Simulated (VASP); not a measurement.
Write the native input for VASP 6.6.1 that does the following.

| Item | Value |
| --- | --- |
| Task | single point |
| Functional | PBEsol |
| Potentials or basis | VASP PAW PBE potentials, release 64 (Ti_sv, Pd) |
| Cutoff | 520 eV |
| k mesh | 16 × 16 × 12 |
| Occupations | gaussian, width 0.15 eV |
| Spin | no spin polarisation |
| Dipole correction | no |
| Further INCAR settings | ALGO = Fast; EDIFF = 1e-06; NBANDS = 18 |

The structure of TiPd lies in POSCAR:

```
TiPd
1.0
    2.8147090400      0.0000000000      0.0000000000
    0.0000000000      2.8147090400      0.0000000000
    0.0000000000      0.0000000000      3.8657642400
Ti Pd
1 1
Direct
    0.0000000000      0.0000000000      0.0000000000
    0.4864835916      0.4864835916      0.4864835916
```

The cell comes from a database or a generator and needn't be the stable form of this composition.

The cell isn't the ideal one: all Pd atoms moved +0.075 Å, as atom 2 towards its neighbour atom 1 (Ti) at 2.774 Å.

One way to write it, as run:

INCAR

```
SYSTEM = TiPd
PREC = Accurate ; ENCUT = 520
EDIFF = 1E-6 ; ISMEAR = 0
SIGMA = 0.15 ; LREAL = .False.
LASPH = .True. ; NELM = 100
ALGO = Fast ; ISIF = 2
LWAVE = .False. ; LCHARG = .True.
GGA = PS ; LELF = .True.
LVHAR = .True. ; NBANDS = 18
```

KPOINTS

```
regular mesh
0
Gamma
  16 16 12
  0 0 0
```

Potentials or basis: VASP PAW PBE potentials, release 64 (Ti_sv, Pd).

Command:

```console
$ cat potpaw_PBE.64/Ti_sv/POTCAR potpaw_PBE.64/Pd/POTCAR > POTCAR
$ mpirun -np 1 vasp_std > vasp.out
```

Results of the run:

```yaml
Pressure: -3.8 GPa
Largest_force: 0.344 eV/Å
Band_gap_on_the_k_mesh: none (metal or under the smearing width)
```

Caveat: the PAW data sets were made with another functional, which shifts forces and pressure a little.

It took 6.8 min on 1 thread of AMD EPYC 9R45 96-Core Processor (Zen 5), on a shared host, peak memory 0.52 GiB.
